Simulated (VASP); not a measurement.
# A slab model of a few sheets of TiTe2, part 3 of 3

Aim: model a few sheets of TiTe2 by a slab and find how far its highest filled level lies below the vacuum.

VASP 6.6.1; LDA, no spin polarisation; plane waves and PAW (Te, Ti).

So far. Step 2 (Surface relaxation): The run ended after 14 ionic steps, 0.052 eV below its first step, once the forces on the free atoms met EDIFFG = -0.03. Step 3 (Potential and states of the slab): The vacuum level lies 5.28 eV above the Fermi level at the upper face; both faces agree, as the slab has next to no dipole.

## 4. Tunnelling image, filled states within 1 eV

A partial density over this window, at constant height above the top atom, is the Tersoff-Hamann picture of a tunnelling image.

INCAR

```
SYSTEM = TiTe2
PREC = Normal
ENCUT = 300
EDIFF = 1E-05
NELM = 120
ISMEAR = 0
SIGMA = 0.05
LREAL = .FALSE.
ALGO = Fast
GGA = CA
NBANDS = 32
LASPH = .TRUE.
LWAVE = .FALSE.
LCHARG = .FALSE.
ISTART = 1
LPARD = .TRUE.
NBMOD = -3
EINT = -1 0
LSEPB = .FALSE.
LSEPK = .FALSE.
```

POSCAR

```
TiTe2
1.0
    3.7770000000      0.0000000000      0.0000000000
   -1.8885000000      3.2709779500      0.0000000000
    0.0000000000      0.0000000000     24.9133488000
Te Ti
4 2
Direct
    0.6666666670      0.3333333330      0.6915118156
    0.3333333330      0.6666666670      0.5581610726
    0.6666666670      0.3333333330      0.4418389274
    0.3333333330      0.6666666670      0.3084881844
    0.0000000000      0.0000000000      0.6243157997
    0.0000000000      0.0000000000      0.3756842003
```

KPOINTS

```
Automatic mesh
0
Gamma
9 9 1
0 0 0
```

PAW data sets: Te and Ti (LDA family, release 64).

The WAVECAR or CHGCAR of an earlier step is read.

Run with:

```console
$ mpirun -np 2 vasp_std
```

Output:

```text
[banner, memory and clock lines left out]
running    2 mpi-ranks, on    1 nodes
 distrk:  each k-point on    2 cores,    1 groups
 distr:  one band on    1 cores,    2 groups

 POSCAR found type information on POSCAR TeTi
 POSCAR found :  2 types and       6 ions
 LDA part: xc-table for (Slater(with rela. corr.)+CA(PZ))
 , standard interpolation
 found WAVECAR, reading the header
 POSCAR, INCAR and KPOINTS ok, starting setup
 FFT: planning ... GRIDC
 FFT: planning ... GRID_SOFT
 FFT: planning ... GRID
 reading WAVECAR
 the WAVECAR file was read successfully
Calculating partial charge density.
NDMOD =  -3
Energy range w.r.t. Fermi energy from INCAR:   -1.000   0.000
Efermi =    0.299
No KPOINTS given: use all of them.

*****************************************************
* Parameters from pardens
*****************************************************

NBMOD is set to  -3
Selected energy range (EINT)   -0.7005   0.2995
Selected all k-points to calculate charge density.
k-point no.    1; bands inside the range    1
  12
k-point no.    2; bands inside the range    4
  12  13  14  15
k-point no.    3; bands inside the range    3
  14  15  16
k-point no.    4; bands inside the range    3
  14  15  16
k-point no.    5; bands inside the range    3
  15  16  17
k-point no.    6; bands inside the range    4
  13  14  15  16
k-point no.    7; bands inside the range    1
  16
k-point no.    8; bands inside the range    0

k-point no.    9; bands inside the range    0

k-point no.   10; bands inside the range    0

k-point no.   11; bands inside the range    0

k-point no.   12; bands inside the range    0

Finished calculating partial charge density.
VASP will stop now.
```

Wall time 1 s (2 MPI ranks of Intel Xeon 6975P-C (Granite Rapids), shared host); 1.1 s of CPU time.

From OUTCAR (step 4):

```text
The static configuration has the point symmetry D_3d.

 Found     12 irreducible k-points:

   NELECT =      32.0000    total number of electrons

[... 8 parts as in an earlier step ...]
```

Local density of states in the window along a and b. Constant height, 2.5 Å above the top atom.

Ten even steps from '_' (0.23 × 1e-3 e/Å³) to '@' (1.12 × 1e-3 e/Å³), each cell a mean:
```
____________........::::::::--------::::::::......______________
____________..........::::::::::::::::..........________________
____________................................____________________
____________................................____________________
..............________________________..........................
::............______________________............::::::::::::::::
::::::........__________________........::::::::--------------::
--::::::......________________......::::::------============----
----::::......____________......::::------====++++++++++++======
----::::......__________......::::--====++++**************++++==
----::::......______......::::----==++++****############****++==
----::::......____......::::--====++**####%%%%%%%%%%%%##****++==
--::::................::::--==++++**##%%%%@@@@@@@@%%%%##****++==
--::::..............::::--==++++**##%%@@@@@@@@@@@@%%%%##**++====
::::......__........::----==++**##%%%%@@@@@@@@@@@@%%##****++==--
::......____......::::--==++**####%%@@@@@@@@@@@@%%##****++==--::
....________......::----==++**####%%%%@@@@@@%%%%##**++++==--::::
..__________......::--====++**####%%%%%%%%%%####**++====--::::..
____________....::::--====++******########****++++==----::....__
____________....::::----==++++++********++++++==----::::....____
____________......::::----====++++++++======----::::....________
____________......::::------==========------::::......__________
```
Columns: along a (fractional) from 0 to 0.969; rows upwards: along b (fractional) from 0 to 0.969.

Partial charge density in the ca plane at fractional y = 0.000, with atoms of Ti within 0.2 Å of it. It is the smooth field of the valence electrons, not physical close to the nuclei.

Ten even steps from '0' (0.00 Å⁻³) to '9' (0.20 Å⁻³), each cell a mean:
```
00000000000000000000001478510000000000014874
00000000000000000000011233210000000000012332
00000000000000000000111100110000000000001101
00000000000000000001111000011110000001110000
00000000000000000011111000011110000011110000
00000000000000000001111000011110000011110000
00000000000000000000111000011100000000110000
00000000000000000000011111110000000000001111
00000000000000000000001355310000000000013553
00000000000000000000001499510000000000015995
```
Columns run along c (16.0 Å, from fractional 0.02 to 0.66 of the cell), rows up along a (3.8 Å). Atoms in or near the plane, at fractional coordinates: Ti at (0.62, 0.00), Ti at (0.38, 0.00).

Shared out to the nearest atoms, the partial charge density (by size) has 65 % on Te; its largest share on one atom is 18 % (Te4), and it takes 5 of the 6 atoms to pass 80 %.

Between its 5th and 95th percentile the partial density varies by a factor of 3.7, which sets the contrast of the image.

## 5. Tunnelling image, empty states within 1 eV

A partial density over this window, at constant height above the top atom, is the Tersoff-Hamann picture of a tunnelling image.

Changes to INCAR since step 4:

```diff
@@ -17,3 +17,3 @@
 NBMOD = -3
-EINT = -1 0
+EINT = 0 1
 LSEPB = .FALSE.
```

POSCAR is that of step 4.

KPOINTS is that of step 4.

The run starts from files that an earlier step left in the folder.

Run with:

```console
$ mpirun -np 2 vasp_std
```

Output:

```text
[banner, memory and clock lines left out]
 POSCAR found type information on POSCAR TeTi
 POSCAR found :  2 types and       6 ions
 LDA part: xc-table for (Slater(with rela. corr.)+CA(PZ))
 , standard interpolation
 found WAVECAR, reading the header
 POSCAR, INCAR and KPOINTS ok, starting setup
 FFT: planning ... GRIDC
 FFT: planning ... GRID_SOFT
 FFT: planning ... GRID
 reading WAVECAR
 the WAVECAR file was read successfully
Calculating partial charge density.
NDMOD =  -3
Energy range w.r.t. Fermi energy from INCAR:    0.000   1.000
Efermi =    0.299
No KPOINTS given: use all of them.

NBMOD is set to  -3
Selected energy range (EINT)    0.2995   1.2995
Selected all k-points to calculate charge density.
k-point no.    1; bands inside the range    7
  13  14  15  16  17  18  19
k-point no.    2; bands inside the range    3
  16  17  18
k-point no.    3; bands inside the range    2
  17  18
k-point no.    4; bands inside the range    2
  17  18
k-point no.    5; bands inside the range    1
  18
k-point no.    6; bands inside the range    2
  17  18
k-point no.    7; bands inside the range    2
  17  18
k-point no.    8; bands inside the range    2
  17  18
k-point no.    9; bands inside the range    2
  17  18
k-point no.   10; bands inside the range    2
  17  18
k-point no.   11; bands inside the range    2
  17  18
k-point no.   12; bands inside the range    2
  17  18
Finished calculating partial charge density.
VASP will stop now.

[... 2 parts as in an earlier step ...]
```

It took 1.2 s on 2 MPI ranks; 1.2 s of CPU time.

Parts of OUTCAR (step 5):

```text
   NELECT =      32.0000    total number of electrons

[... 8 parts as in an earlier step ...]

[... 2 further parts left out ...]
```

Local density of states in the window along a and b. Constant height, 2.5 Å above the top atom.

Ten even steps from '_' (0.87 × 1e-4 e/Å³) to '@' (6.95 × 1e-4 e/Å³), each cell a mean:
```
____________......::::::----------------::::::......____________
____________......::::::::::::::::::::::::........______________
__________..........::::::::::::::::::..........________________
__..................................................____________
................................................................
::::........................................::::::::::::::::::::
::::::::::..........................::::::::::::--------------::
----::::::::....................::::::::------==============----
------::::::................::::::------======++++++++++++======
==----::::::..............::::::----====++++**************++++==
==----::::::............::::----====++++****############****++==
==----::::............::::----==++++**####%%%%%%%%%%%%####**++==
==--::::............::::----==++++**##%%%%@@@@@@@@%%%%####**++==
--::::............::::----==++****##%%@@@@@@@@@@@@%%%%##**++++==
::::..............::::--====++**##%%%%@@@@@@@@@@@@%%##****++==--
::................::::--==++**####%%@@@@@@@@@@@@%%##****++==--::
......______......::----==++**####%%%%@@@@@@%%%%##**++++==--::::
..__________....::::--====++**####%%%%%%%%%%####**++====--::::..
____________....::::--====++****##########****++++==----::....__
____________....::::----==++++************++++====--::::....____
____________......::----======++++++++++====----::::....________
____________......::::----==============------::::....__________
```
Columns: along a (fractional) from 0 to 0.969; rows upwards: along b (fractional) from 0 to 0.969.

Partial charge density in the ca plane at fractional y = 0.000, with atoms of Ti within 0.2 Å of it. It is the smooth field of the valence electrons, not physical close to the nuclei.

Ten steps, logarithmic in the rise over the least value, from '0' (0.00 Å⁻³) to '9' (0.85 Å⁻³), each cell a mean:
```
00000000000000000001246899864310000012468998
00000000000000000001234677643210000012346776
00000000000000000001123344332110000011233443
00000000000000000011112222221111101111122222
00000000000000000111111122211111111111112221
00000000000000000111111222221111111111112222
00000000000000000001122333322111000111223333
00000000000000000001123466433210000012234665
00000000000000000001235788754210000012457887
00000000000000000001247999974310000012479999
```
Columns run along c (16.0 Å, from fractional 0.02 to 0.66 of the cell), rows up along a (3.8 Å). Atoms in or near the plane, at fractional coordinates: Ti at (0.62, 0.00), Ti at (0.38, 0.00).

Shared out to the nearest atoms, the partial charge density (by size) has 77 % on Ti; its largest share on one atom is 39 % (Ti6), and it takes 3 of the 6 atoms to pass 80 %.

Between its 5th and 95th percentile the partial density varies by a factor of 5.3, which sets the contrast of the image.

## 6. Derived quantities

This step: slab, LDA; plane waves and PAW (VASP 6.6.1).

Derived from the runs above.

## 7. Slab, other settings: ISMEAR = -5 and SIGMA = 0.1

This step: LDA, no spin polarisation; plane waves and PAW (Te, Ti) (VASP 6.6.1).

The run is repeated with some settings moved, to see what they change.

INCAR

```
SYSTEM = TiTe2
PREC = Normal
ENCUT = 300
EDIFF = 1E-06
NELM = 120
ISMEAR = -5
SIGMA = 0.1
LREAL = .FALSE.
ALGO = Fast
GGA = CA
NBANDS = 22
LASPH = .TRUE.
LORBIT = 11
LWAVE = .FALSE.
LCHARG = .FALSE.
KPAR = 2
IDIPOL = 3
LDIPOL = .TRUE.
DIPOL = 0.5 0.5 0.5
LVHAR = .TRUE.
LVACPOTAV = .TRUE.
```

POSCAR is that of step 5.

KPOINTS is that of step 5.

Run with:

```console
$ mpirun -np 2 vasp_std
```

Output:

```text
[... set-up lines as in an earlier step ...]
 entering main loop
       N       E                     dE             d eps       ncg     rms          rms(c)
DAV:   1     0.178135699028E+03    0.17814E+03   -0.77001E+03   528   0.720E+02
DAV:   2    -0.161723054221E+02   -0.19431E+03   -0.18654E+03   706   0.192E+02
DAV:   3    -0.396520809905E+02   -0.23480E+02   -0.22620E+02   754   0.698E+01
DAV:   4    -0.407014010703E+02   -0.10493E+01   -0.10492E+01   740   0.160E+01
DAV:   5    -0.407247337274E+02   -0.23333E-01   -0.23325E-01   728   0.270E+00    0.197E+01
RMM:   6    -0.396247637955E+02    0.11000E+01   -0.58993E+01   575   0.415E+01    0.114E+01
RMM:   7    -0.370846862544E+02    0.25401E+01   -0.26758E+01   545   0.340E+01    0.111E+01
RMM:   8    -0.365076109423E+02    0.57708E+00   -0.57835E+00   530   0.140E+01    0.420E+00
RMM:   9    -0.362153059949E+02    0.29230E+00   -0.99445E-01   575   0.456E+00    0.149E+00
RMM:  10    -0.361924958578E+02    0.22810E-01   -0.43083E-01   644   0.290E+00    0.458E-01
RMM:  11    -0.361928357788E+02   -0.33992E-03   -0.55588E-02   675   0.108E+00    0.273E-01
RMM:  12    -0.361928714516E+02   -0.35673E-04   -0.12651E-02   651   0.506E-01    0.173E-01
RMM:  13    -0.361932689503E+02   -0.39750E-03   -0.28433E-03   652   0.322E-01    0.159E-01
RMM:  14    -0.361932376029E+02    0.31347E-04   -0.11994E-03   693   0.202E-01    0.707E-02
RMM:  15    -0.361934329510E+02   -0.19535E-03   -0.77652E-04   670   0.116E-01    0.459E-02
RMM:  16    -0.361934903441E+02   -0.57393E-04   -0.14883E-04   690   0.553E-02    0.208E-02
RMM:  17    -0.361935839706E+02   -0.93627E-04   -0.64201E-05   629   0.303E-02    0.107E-02
RMM:  18    -0.361936107190E+02   -0.26748E-04   -0.21926E-05   608   0.167E-02    0.699E-03
RMM:  19    -0.361936479751E+02   -0.37256E-04   -0.15835E-05   582   0.161E-02    0.792E-03
RMM:  20    -0.361936634123E+02   -0.15437E-04   -0.43642E-06   492   0.118E-02    0.752E-03
RMM:  21    -0.361936947984E+02   -0.31386E-04   -0.96985E-06   579   0.108E-02    0.685E-03
RMM:  22    -0.361937042186E+02   -0.94202E-05   -0.10450E-06   366   0.470E-03    0.583E-03
RMM:  23    -0.361937107962E+02   -0.65776E-05   -0.17030E-06   362   0.533E-03    0.148E-03
RMM:  24    -0.361937144583E+02   -0.36621E-05   -0.73679E-07   334   0.302E-03    0.125E-03
RMM:  25    -0.361937161621E+02   -0.17038E-05   -0.10420E-07   234   0.179E-03    0.938E-04
RMM:  26    -0.361937167451E+02   -0.58299E-06   -0.27760E-08   144   0.117E-03
 [... a notice as in an earlier step ...]

   1 F= -.36193717E+02 E0= -.36193717E+02  d E =0.000000E+00
 -----------------------------------------------------------------------------
|                                                                             |
|           W    W    AA    RRRRR   N    N  II  N    N   GGGG   !!!           |
|           W    W   A  A   R    R  NN   N  II  NN   N  G    G  !!!           |
|           W    W  A    A  R    R  N N  N  II  N N  N  G       !!!           |
|           W WW W  AAAAAA  RRRRR   N  N N  II  N  N N  G  GGG   !            |
|           WW  WW  A    A  R   R   N   NN  II  N   NN  G    G                |
|           W    W  A    A  R    R  N    N  II  N    N   GGGG   !!!           |
|                                                                             |
|     Tetrahedron method does not include variations of the Fermi             |
|     occupations, so forces and stress will be inaccurate. We suggest        |
|     using a different smearing scheme ISMEAR = 1 or 2 for metals in         |
|     relaxations.                                                            |
|                                                                             |
 -----------------------------------------------------------------------------
```

Run time: 8.8 s. Hardware: 2 MPI ranks; peak memory 0.31 GiB.

Parts of OUTCAR (step 7):

```text
   NELECT =      32.0000    total number of electrons

 E-fermi :   0.3651

 k-point     1 :       0.0000    0.0000    0.0000
  band No.  band energies     occupation
    ...
      9      -1.4159      2.00000
     10      -1.3629      2.00000
     11      -1.3629      2.00000
     12       0.0893      2.00000
     13       0.6672      0.82122
     14       0.6672     -0.09540
     15       0.6769     -0.26060
     16       0.6769     -0.81159
     17       0.8371      0.00000
     18       1.2198      0.00000
    ...

  Total       -3.3081765     -3.3081765     -0.2884843      0.0000000      0.0000000      0.0000000
  in kB      -17.2203726    -17.2203726     -1.5016756      0.0000000      0.0000000      0.0000000
  external PRESSURE =     -11.9808069 kB  Pullay stress =       0.0000000 kB

 POSITION                                       TOTAL-FORCE (eV/Angst)
 -----------------------------------------------------------------------------------
      1.88850      1.09033     17.22788        -0.000000      0.000000     -0.050039
     -0.00000      2.18065     13.90566        -0.000000      0.000000      0.031602
      1.88850      1.09033     11.00769         0.000000     -0.000000     -0.031602
     -0.00000      2.18065      7.68547         0.000000     -0.000000      0.050039
      0.00000      0.00000     15.55380         0.000000      0.000000      0.020378
      0.00000      0.00000      9.35955         0.000000      0.000000     -0.020378
 -----------------------------------------------------------------------------------
    total drift:                               -0.000000      0.000000      0.000000

  FREE ENERGIE OF THE ION-ELECTRON SYSTEM (eV)
  ---------------------------------------------------
  free  energy   TOTEN  =       -36.1937167451 eV

  energy  without entropy=      -36.1937167451  energy(sigma->0) =      -36.19371675

 vacuum level on the upper side and lower side of the slab         5.571         5.571

[... 9 parts as in an earlier step ...]

[... 9 further parts left out ...]
```

With tetrahedra SIGMA is not used. With tetrahedra the forces and stress of a metal are not exact derivatives of the energy.

This step gave:

```yaml
electronic_cycles: 26
fermi_energy: 0.3651 eV
vacuum_levels: 5.571, 5.571 eV
work_functions_of_the_upper_and_lower_face: 5.206, 5.206 eV
```

Force by atom:

```csv
atom,x (eV/Å),y (eV/Å),z (eV/Å),size
Te1,0.0000,0.0000,-0.0500,0.0500
Te2,0.0000,0.0000,0.0316,0.0316
Te3,0.0000,0.0000,-0.0316,0.0316
Te4,0.0000,0.0000,0.0500,0.0500
Ti5,0.0000,0.0000,0.0204,0.0204
Ti6,0.0000,0.0000,-0.0204,0.0204
```

Settings moved on purpose: ISMEAR = -5 and SIGMA = 0.1.

Against the run that it repeats, NBANDS also differs.

The two runs compared:

```csv
quantity,this run,the run it repeats,difference
energy at zero smearing (eV),-36.194,-36.192,-0.00170
free energy (TOTEN) (eV),-36.194,-36.194,3.1e-4
Fermi energy (eV),0.3651,0.2995,0.0656
electronic cycles,26,24,2
```

The total energy moves by -0.3 meV an atom.

## 8. What came out

```
work function of the clean slab : 5.28 eV
```

In words: The work function is 5.28 eV at both faces. The atom that ends on top (Te) moved inwards by 0.19 Å, counted from the mean of all atoms. Spin-orbit coupling is left out, which matters for the heavy elements here. The cell in the plane was kept as given and was not relaxed here.

[Lines on the potential files, build, host, timing and source positions are cut from VASP's logs without a mark.]

[Logs are printed without paths, hosts, clocks, repeated set-up lines and the standing remarks that a program may print on its own settings, such as how far it seeks lower states.]

[Hosts, paths, dates, database ids (printed as entryN), source tags and the programs' standing remarks are cut or masked in the printed files.]

[Runs that stopped without an error message from VASP are left out.]

[In band tables of VASP the shares of atoms and orbitals are scaled to a sum of 1 inside the atoms' spheres.]
